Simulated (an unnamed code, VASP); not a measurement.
# Cross-check of CuIr2S4 (Cuproiridsite) between VASP and the unnamed code

Wanted: the spread between two codes on one cell, functional and k mesh. The two relaxations start from unlike cells of this crystal (the structure described is the unnamed code's start), so only their ends are compared.

Program: the unnamed code. Level of theory: plane waves, with VASP 6.6.1 beside it; LDA. Results are calculated unless marked as measured.

## Step 1: The starting structure

Symmetry: Fd-3m, No. 227, cubic system. The conventional cell has a = 9.847 Å, b = 9.847 Å, c = 9.847 Å, α = 90.00°, β = 90.00°, γ = 90.00°. Cu has 4 S at 2.30 Å nearest. Ir has 6 S at 2.37 Å nearest. Nearest to S lie 1 Cu at 2.30 Å and 3 Ir at 2.37 Å. Farther neighbours and most contacts between anions are not listed.

Structure file:

```xyz
14
Lattice="0.0000 4.9237 4.9237 4.9237 0.0000 4.9237 4.9237 4.9237 0.0000" Properties=species:S:1:pos:R:3 pbc="T T T"
Cu    0.0000    0.0000    0.0000
Cu    2.4619    2.4619    2.4619
Ir    6.1546    6.1546    6.1546
Ir    6.1546    3.6928    3.6928
Ir    3.6928    3.6928    6.1546
Ir    3.6928    6.1546    3.6928
S     3.7912    3.7912    3.7912
S     8.5180    6.2531    6.2531
S     6.0562    6.0562    3.7912
S     6.2531    8.5180    6.2531
S     3.7912    6.0562    6.0562
S     8.5180    8.5180    8.5180
S     6.0562    3.7912    6.0562
S     6.2531    6.2531    8.5180
```

## Step 2: VASP: relaxation of cell and atoms, LDA

The relaxed volume is the usual yardstick between codes: in a stiff, nearly cubic crystal its relative difference is about their pressure difference at one cell divided by the bulk modulus.

Lines of VASP's logs that name or quote its potential files are left out.

Input file INCAR:

```
SYSTEM = CuIr2S4
PREC = Accurate
ENCUT = 600
EDIFF = 1E-07
NELM = 120
ISMEAR = 0
SIGMA = 0.1
LREAL = .FALSE.
ALGO = Normal
GGA = PW92
NBANDS = 67
LASPH = .TRUE.
LORBIT = 11
LWAVE = .FALSE.
LCHARG = .FALSE.
ISIF = 3
IBRION = 2
NSW = 80
EDIFFG = -0.005
GGA_COMPAT = .FALSE.
NELMIN = 4
KPAR = 4
```

Input file POSCAR:

```
CuIr2S4
1.0
    0.0000000000      4.8615201081      4.8615201081
    4.8615201081      0.0000000000      4.8615201081
    4.8615201081      4.8615201081      0.0000000000
Cu Ir S
2 4 8
Direct
    0.0000000000      0.0000000000      0.0000000000
    0.2500000000      0.2500000000      0.2500000000
    0.6250000000      0.6250000000      0.6250000000
    0.1250000000      0.6250000000      0.6250000000
    0.6250000000      0.6250000000      0.1250000000
    0.6250000000      0.1250000000      0.6250000000
    0.3841698710      0.3841698710      0.3841698710
    0.4025096131      0.8658301290      0.8658301290
    0.3841698710      0.3841698710      0.8474903869
    0.8658301290      0.4025096131      0.8658301290
    0.8474903869      0.3841698710      0.3841698710
    0.8658301290      0.8658301290      0.8658301290
    0.3841698710      0.8474903869      0.3841698710
    0.8658301290      0.8658301290      0.4025096131
```

Input file KPOINTS:

```
Automatic mesh
0
Gamma
6 6 6
0 0 0
```

Potentials, in the order of the species: Cu, Ir and S (LDA family, release 64).

The run is started by

```sh
> mpirun -np 4 vasp_std
```

Numbers of over 12 decimals in the logs are rounded to 6 here.

Output:

```text
[banner, memory and clock lines left out]
running    4 mpi-ranks, on    1 nodes
 distrk:  each k-point on    1 cores,    4 groups
 distr:  one band on    1 cores,    1 groups

 POSCAR found type information on POSCAR CuIrS
 POSCAR found :  3 types and      14 ions
|                                                                             |
|               ----> ADVICE to this user running VASP <----                  |
|                                                                             |
|     You enforced a specific xc type in the INCAR file but a different       |
|     [... a line on the potential file left out ...]
|     I HOPE YOU KNOW WHAT YOU ARE DOING!                                     |
|                                                                             |

 LDA part: xc-table for (Slater(with rela. corr.)+PW92), standard interpolation
 POSCAR, INCAR and KPOINTS ok, starting setup
 FFT: planning ... GRIDC
 FFT: planning ... GRID_SOFT
 FFT: planning ... GRID
 WAVECAR not read
 entering main loop
       N       E                     dE             d eps       ncg     rms          rms(c)
DAV:   1     0.129116818582E+04    0.12912E+04   -0.48346E+04  2144   0.189E+03
DAV:   2     0.115737805239E+03   -0.11754E+04   -0.11270E+04  2144   0.499E+02
DAV:   3    -0.805034754610E+02   -0.19624E+03   -0.18284E+03  2645   0.207E+02
DAV:   4    -0.998274124439E+02   -0.19324E+02   -0.18710E+02  3312   0.691E+01
DAV:   5    -0.100532631652E+03   -0.70522E+00   -0.69961E+00  3192   0.139E+01    0.469E+01
DAV:   6    -0.102626699431E+03   -0.20941E+01   -0.10674E+02  3104   0.204E+02    0.251E+01
DAV:   7    -0.941996860377E+02    0.84270E+01   -0.46912E+01  3104   0.121E+02    0.145E+01
DAV:   8    -0.948002138954E+02   -0.60053E+00   -0.99691E+00  3368   0.174E+01    0.852E+00
DAV:   9    -0.945082253578E+02    0.29199E+00   -0.11883E+00  3280   0.178E+01    0.147E+00
DAV:  10    -0.945077818957E+02    0.44346E-03   -0.13521E-01  3472   0.230E+00    0.996E-01
DAV:  11    -0.945069550074E+02    0.82689E-03   -0.11030E-02  3144   0.682E-01    0.608E-01
DAV:  12    -0.945072580471E+02   -0.30304E-03   -0.34373E-03  4080   0.112E+00    0.230E-01
DAV:  13    -0.945064745340E+02    0.78351E-03   -0.22803E-03  3336   0.122E+00    0.957E-02
DAV:  14    -0.945065049990E+02   -0.30465E-04   -0.31534E-04  2792   0.772E-02    0.981E-02
[...]
DAV:  26    -0.945064719408E+02    0.32141E-04   -0.30698E-05  3509   0.107E-01    0.403E-02
DAV:  27    -0.945064637592E+02    0.81816E-05   -0.12932E-05  3482   0.434E-02    0.308E-02
DAV:  28    -0.945064576375E+02    0.61217E-05   -0.29269E-06  3498   0.388E-02    0.260E-02
DAV:  29    -0.945064521695E+02    0.54680E-05   -0.65851E-06  3352   0.505E-02    0.146E-02
DAV:  30    -0.945064507400E+02    0.14294E-05   -0.37846E-06  3400   0.258E-02    0.798E-03
DAV:  31    -0.945064503543E+02    0.38567E-06   -0.55668E-07  2205   0.171E-02    0.644E-03
DAV:  32    -0.945064502065E+02    0.14780E-06   -0.46954E-07  2208   0.769E-03    0.403E-03
DAV:  33    -0.945064501501E+02    0.56450E-07   -0.22389E-07  1786   0.214E-03
   1 F= -.94506450E+02 E0= -.94484994E+02  d E =-.945065E+02
 curvature:   0.00 expect dE= 0.000E+00 dE for cont linesearch  0.000E+00
 trial: gam= 0.00000 g(F)=  0.214E-06 g(S)=  0.605E-04 ort = 0.000E+00 (trialstep = 0.100E+01)
 search vector abs. value=  0.607E-04
 bond charge predicted
       N       E                     dE             d eps       ncg     rms          rms(c)
DAV:   1    -0.945070035335E+02   -0.55333E-03   -0.12075E-02  2887   0.123E+00    0.217E-01
DAV:   2    -0.945068431526E+02    0.16038E-03   -0.51320E-03  2858   0.167E+00    0.143E-01
DAV:   3    -0.945064945731E+02    0.34858E-03   -0.21343E-03  2831   0.128E+00    0.750E-02
DAV:   4    -0.945064405469E+02    0.54026E-04   -0.15492E-04  3282   0.215E-01    0.348E-02
DAV:   5    -0.945064337784E+02    0.67685E-05   -0.29861E-05  3325   0.539E-02    0.173E-02
DAV:   6    -0.945064331072E+02    0.67125E-06   -0.40576E-06  3687   0.232E-02    0.983E-03
DAV:   7    -0.945064325134E+02    0.59373E-06   -0.12981E-06  3018   0.240E-02    0.288E-03
DAV:   8    -0.945064324506E+02    0.62858E-07   -0.80892E-07  2794   0.958E-03
   2 F= -.94506432E+02 E0= -.94484950E+02  d E =0.176995E-04
 trial-energy change:    0.000018  1 .order    0.000016   -0.000061    0.000094
 step:   0.3817(harm=  0.3936)  dis= 0.00001  next Energy=   -94.506462 (dE=-0.115E-04)
 bond charge predicted
       N       E                     dE             d eps       ncg     rms          rms(c)
DAV:   1    -0.945066824601E+02   -0.24995E-03   -0.46510E-03  2879   0.762E-01    0.135E-01
DAV:   2    -0.945066204061E+02    0.62054E-04   -0.19857E-03  2866   0.103E+00    0.887E-02
DAV:   3    -0.945064857683E+02    0.13464E-03   -0.81815E-04  2812   0.798E-01    0.466E-02
DAV:   4    -0.945064652734E+02    0.20495E-04   -0.60013E-05  3274   0.133E-01    0.212E-02
DAV:   5    -0.945064627268E+02    0.25466E-05   -0.11722E-05  3317   0.326E-02    0.103E-02
DAV:   6    -0.945064624574E+02    0.26935E-06   -0.14165E-06  3225   0.143E-02    0.590E-03
DAV:   7    -0.945064622385E+02    0.21890E-06   -0.31583E-07  1909   0.136E-02    0.178E-03
DAV:   8    -0.945064622251E+02    0.13458E-07   -0.27732E-07  1537   0.476E-03
   3 F= -.94506462E+02 E0= -.94484996E+02  d E =-.120750E-04
 curvature:  -0.20 expect dE=-0.854E-06 dE for cont linesearch -0.294E-06
 trial: gam= 0.00000 g(F)=  0.308E-05 g(S)=  0.126E-05 ort =-0.953E-05 (trialstep = 0.876E+00)
 search vector abs. value=  0.434E-05
 reached required accuracy - stopping structural energy minimisation
```

Parts of OUTCAR (step 2):

```text
ion  position               nearest neighbor table
   1  0.000  0.000  0.000-  12 2.26  10 2.26   8 2.26  14 2.26
   2  0.250  0.250  0.250-   7 2.26   9 2.26  11 2.26  13 2.26
   3  0.625  0.625  0.625-   8 2.34   9 2.34  10 2.34  11 2.34  13 2.34  14 2.34
   4  0.125  0.625  0.625-   9 2.34  10 2.34  13 2.34  14 2.34   7 2.34  12 2.34
   5  0.625  0.625  0.125-   8 2.34  10 2.34  11 2.34  13 2.34  12 2.34   7 2.34
   6  0.625  0.125  0.625-   8 2.34   9 2.34  11 2.34  14 2.34  12 2.34   7 2.34
   7  0.384  0.384  0.384-   2 2.26   4 2.34   5 2.34   6 2.34
   8  0.403  0.866  0.866-   1 2.26   5 2.34   6 2.34   3 2.34
   9  0.384  0.384  0.847-   2 2.26   4 2.34   6 2.34   3 2.34
  10  0.866  0.403  0.866-   1 2.26   4 2.34   5 2.34   3 2.34
  11  0.847  0.384  0.384-   2 2.26   5 2.34   6 2.34   3 2.34
  12  0.866  0.866  0.866-   1 2.26   4 2.34   5 2.34   6 2.34
  13  0.384  0.847  0.384-   2 2.26   4 2.34   5 2.34   3 2.34
  14  0.866  0.866  0.403-   1 2.26   4 2.34   6 2.34   3 2.34

  LATTYP: Found a face centered cubic cell.
 ALAT       =     9.7230402162

 Subroutine GETGRP returns: Found 48 space group operations
 (whereof 24 operations were pure point group operations)

The static configuration has the point symmetry T_d .
 The point group associated with its full space group is O_h .

 Found     16 irreducible k-points:

   k-points           NKPTS =     16   k-points in BZ     NKDIM =     16   number of bands    NBANDS=     67

   dimension x,y,z NGX =    56 NGY =   56 NGZ =   56
   dimension x,y,z NGXF=   112 NGYF=  112 NGZF=  112

   ENCUT  =  600.0 eV  44.10 Ry    6.64 a.u.  13.73 13.73 13.73*2*pi/ulx,y,z

   NELECT =     106.0000    total number of electrons

 k-points in reciprocal lattice and weights: Automatic mesh
   0.00000000  0.00000000  0.00000000       0.005
   0.16666667  0.00000000  0.00000000       0.037
   0.33333333  0.00000000  0.00000000       0.037
   0.50000000  0.00000000  0.00000000       0.019
   0.16666667  0.16666667  0.00000000       0.028
   0.33333333  0.16666667  0.00000000       0.111
   0.50000000  0.16666667  0.00000000       0.111
  -0.33333333  0.16666667  0.00000000       0.111
  -0.16666667  0.16666667  0.00000000       0.056
[...]
-0.33333333  0.33333333  0.16666667       0.111
  -0.33333333  0.50000000  0.16666667       0.056

 average (electrostatic) potential at core
       1 -65.1537       2 -65.1537       3 -51.7910       4 -51.7910       5 -51.7910
       6 -51.7910       7 -85.9809       8 -85.9809       9 -85.9809      10 -85.9809
      11 -85.9809      12 -85.9809      13 -85.9809      14 -85.9809

 E-fermi :   6.6653

 k-point     1 :       0.0000    0.0000    0.0000
  band No.  band energies     occupation
    ...
     50       5.6048      2.00000
     51       5.6048      2.00000
     52       6.3131      2.00000
     53       6.3131      2.00000
     54       6.3131      2.00000
     55       9.8386      0.00000
     56       9.8386      0.00000
     57       9.8386      0.00000
     58       9.9561      0.00000
     59       9.9561      0.00000
    ...

 k-point     2 :       0.1667    0.0000    0.0000
  band No.  band energies     occupation
    ...
     50       5.6233      2.00000
     51       5.7345      2.00000
     52       6.2545      2.00000
     53       6.3682      1.99997
     54       6.3682      1.99997
     55       9.4983      0.00000
     56       9.4983      0.00000
     57       9.6102      0.00000
     58       9.7874      0.00000
     59       9.7933      0.00000
    ...

 k-point     3 :       0.3333    0.0000    0.0000
  band No.  band energies     occupation
    ...
     50       5.8597      2.00000
     51       5.8597      2.00000
     52       6.2241      2.00000
     53       6.4150      1.99960
     54       6.4150      1.99960
     55       9.0151      0.00000
     56       9.0151      0.00000
     57       9.1903      0.00000
     58       9.2733      0.00000
     59       9.4504      0.00000
    ...

  Total       -0.0110264     -0.0110264     -0.0110264     -0.0000000     -0.0000000      0.0000000
  in kB       -0.0768542     -0.0768542     -0.0768542     -0.0000000     -0.0000000      0.0000000
  external PRESSURE =      -0.0768542 kB  Pullay stress =       0.0000000 kB

  energy-cutoff  :      600.00
  volume of cell :      229.87
      direct lattice vectors                 reciprocal lattice vectors
    -0.000000000  4.862009291  4.862009291    -0.102838142  0.102838142  0.102838142
     4.862009291  0.000000000  4.862009291     0.102838142 -0.102838142  0.102838142
     4.862009291  4.862009291  0.000000000     0.102838142  0.102838142 -0.102838142

 POSITION                                       TOTAL-FORCE (eV/Angst)
 -----------------------------------------------------------------------------------
      0.00000      0.00000      0.00000         0.000000      0.000000      0.000000
      2.43100      2.43100      2.43100         0.000000      0.000000      0.000000
      6.07751      6.07751      6.07751         0.000000      0.000000      0.000000
      6.07751      3.64651      3.64651         0.000000      0.000000      0.000000
      3.64651      3.64651      6.07751         0.000000      0.000000      0.000000
      3.64651      6.07751      3.64651         0.000000      0.000000      0.000000
      3.73567      3.73567      3.73567         0.001632      0.001632      0.001632
      8.41936      6.16667      6.16667        -0.001632      0.001632      0.001632
      5.98835      5.98835      3.73567        -0.001632     -0.001632      0.001632
      6.16667      8.41936      6.16667         0.001632     -0.001632      0.001632
      3.73567      5.98835      5.98835         0.001632     -0.001632     -0.001632
      8.41936      8.41936      8.41936        -0.001632     -0.001632     -0.001632
      5.98835      3.73567      5.98835        -0.001632      0.001632     -0.001632
      6.16667      6.16667      8.41936         0.001632      0.001632     -0.001632
 -----------------------------------------------------------------------------------
    total drift:                                0.000000      0.000000     -0.000000

  FREE ENERGIE OF THE ION-ELECTRON SYSTEM (eV)
  ---------------------------------------------------
  free  energy   TOTEN  =       -94.5064622251 eV

  energy  without entropy=      -94.4635305254  energy(sigma->0) =      -94.48499638

 reached required accuracy - stopping structural energy minimisation

 total charge
# of ion       s       p       d       tot
------------------------------------------
    1        0.417   0.443   9.195  10.054
    2        0.417   0.443   9.195  10.054
    3        0.678   0.738   7.194   8.610
    4        0.678   0.738   7.194   8.610
    5        0.678   0.738   7.194   8.610
    6        0.678   0.738   7.194   8.610
    7        1.325   2.345   0.000   3.670
    8        1.325   2.345   0.000   3.670
    9        1.325   2.345   0.000   3.670
   10        1.325   2.345   0.000   3.670
   11        1.325   2.345   0.000   3.670
   12        1.325   2.345   0.000   3.670
   13        1.325   2.345   0.000   3.670
   14        1.325   2.345   0.000   3.670
--------------------------------------------------
tot         14.143  22.597  47.165  83.905

[... 3 further parts left out ...]
```

This run has no spin polarisation, so a moment on Cu and Ir, if there is one, isn't seen. The run keeps the 48 symmetry operations of its start, so it cannot find a distortion of lower symmetry.

(Part 1 of 2 ends here.)

[Lines on the potential files, build, host, timing and source positions are cut from VASP's logs without a mark.]

[Logs are printed without paths, hosts, clocks, repeated set-up lines and the standing remarks that a program may print on its own settings, such as how far it seeks lower states.]

[Hosts, paths, dates, database ids (printed as entryN), source tags and the programs' standing remarks are cut or masked in the printed files.]

[VASP runs that did not converge can be left out without a line of their own.]
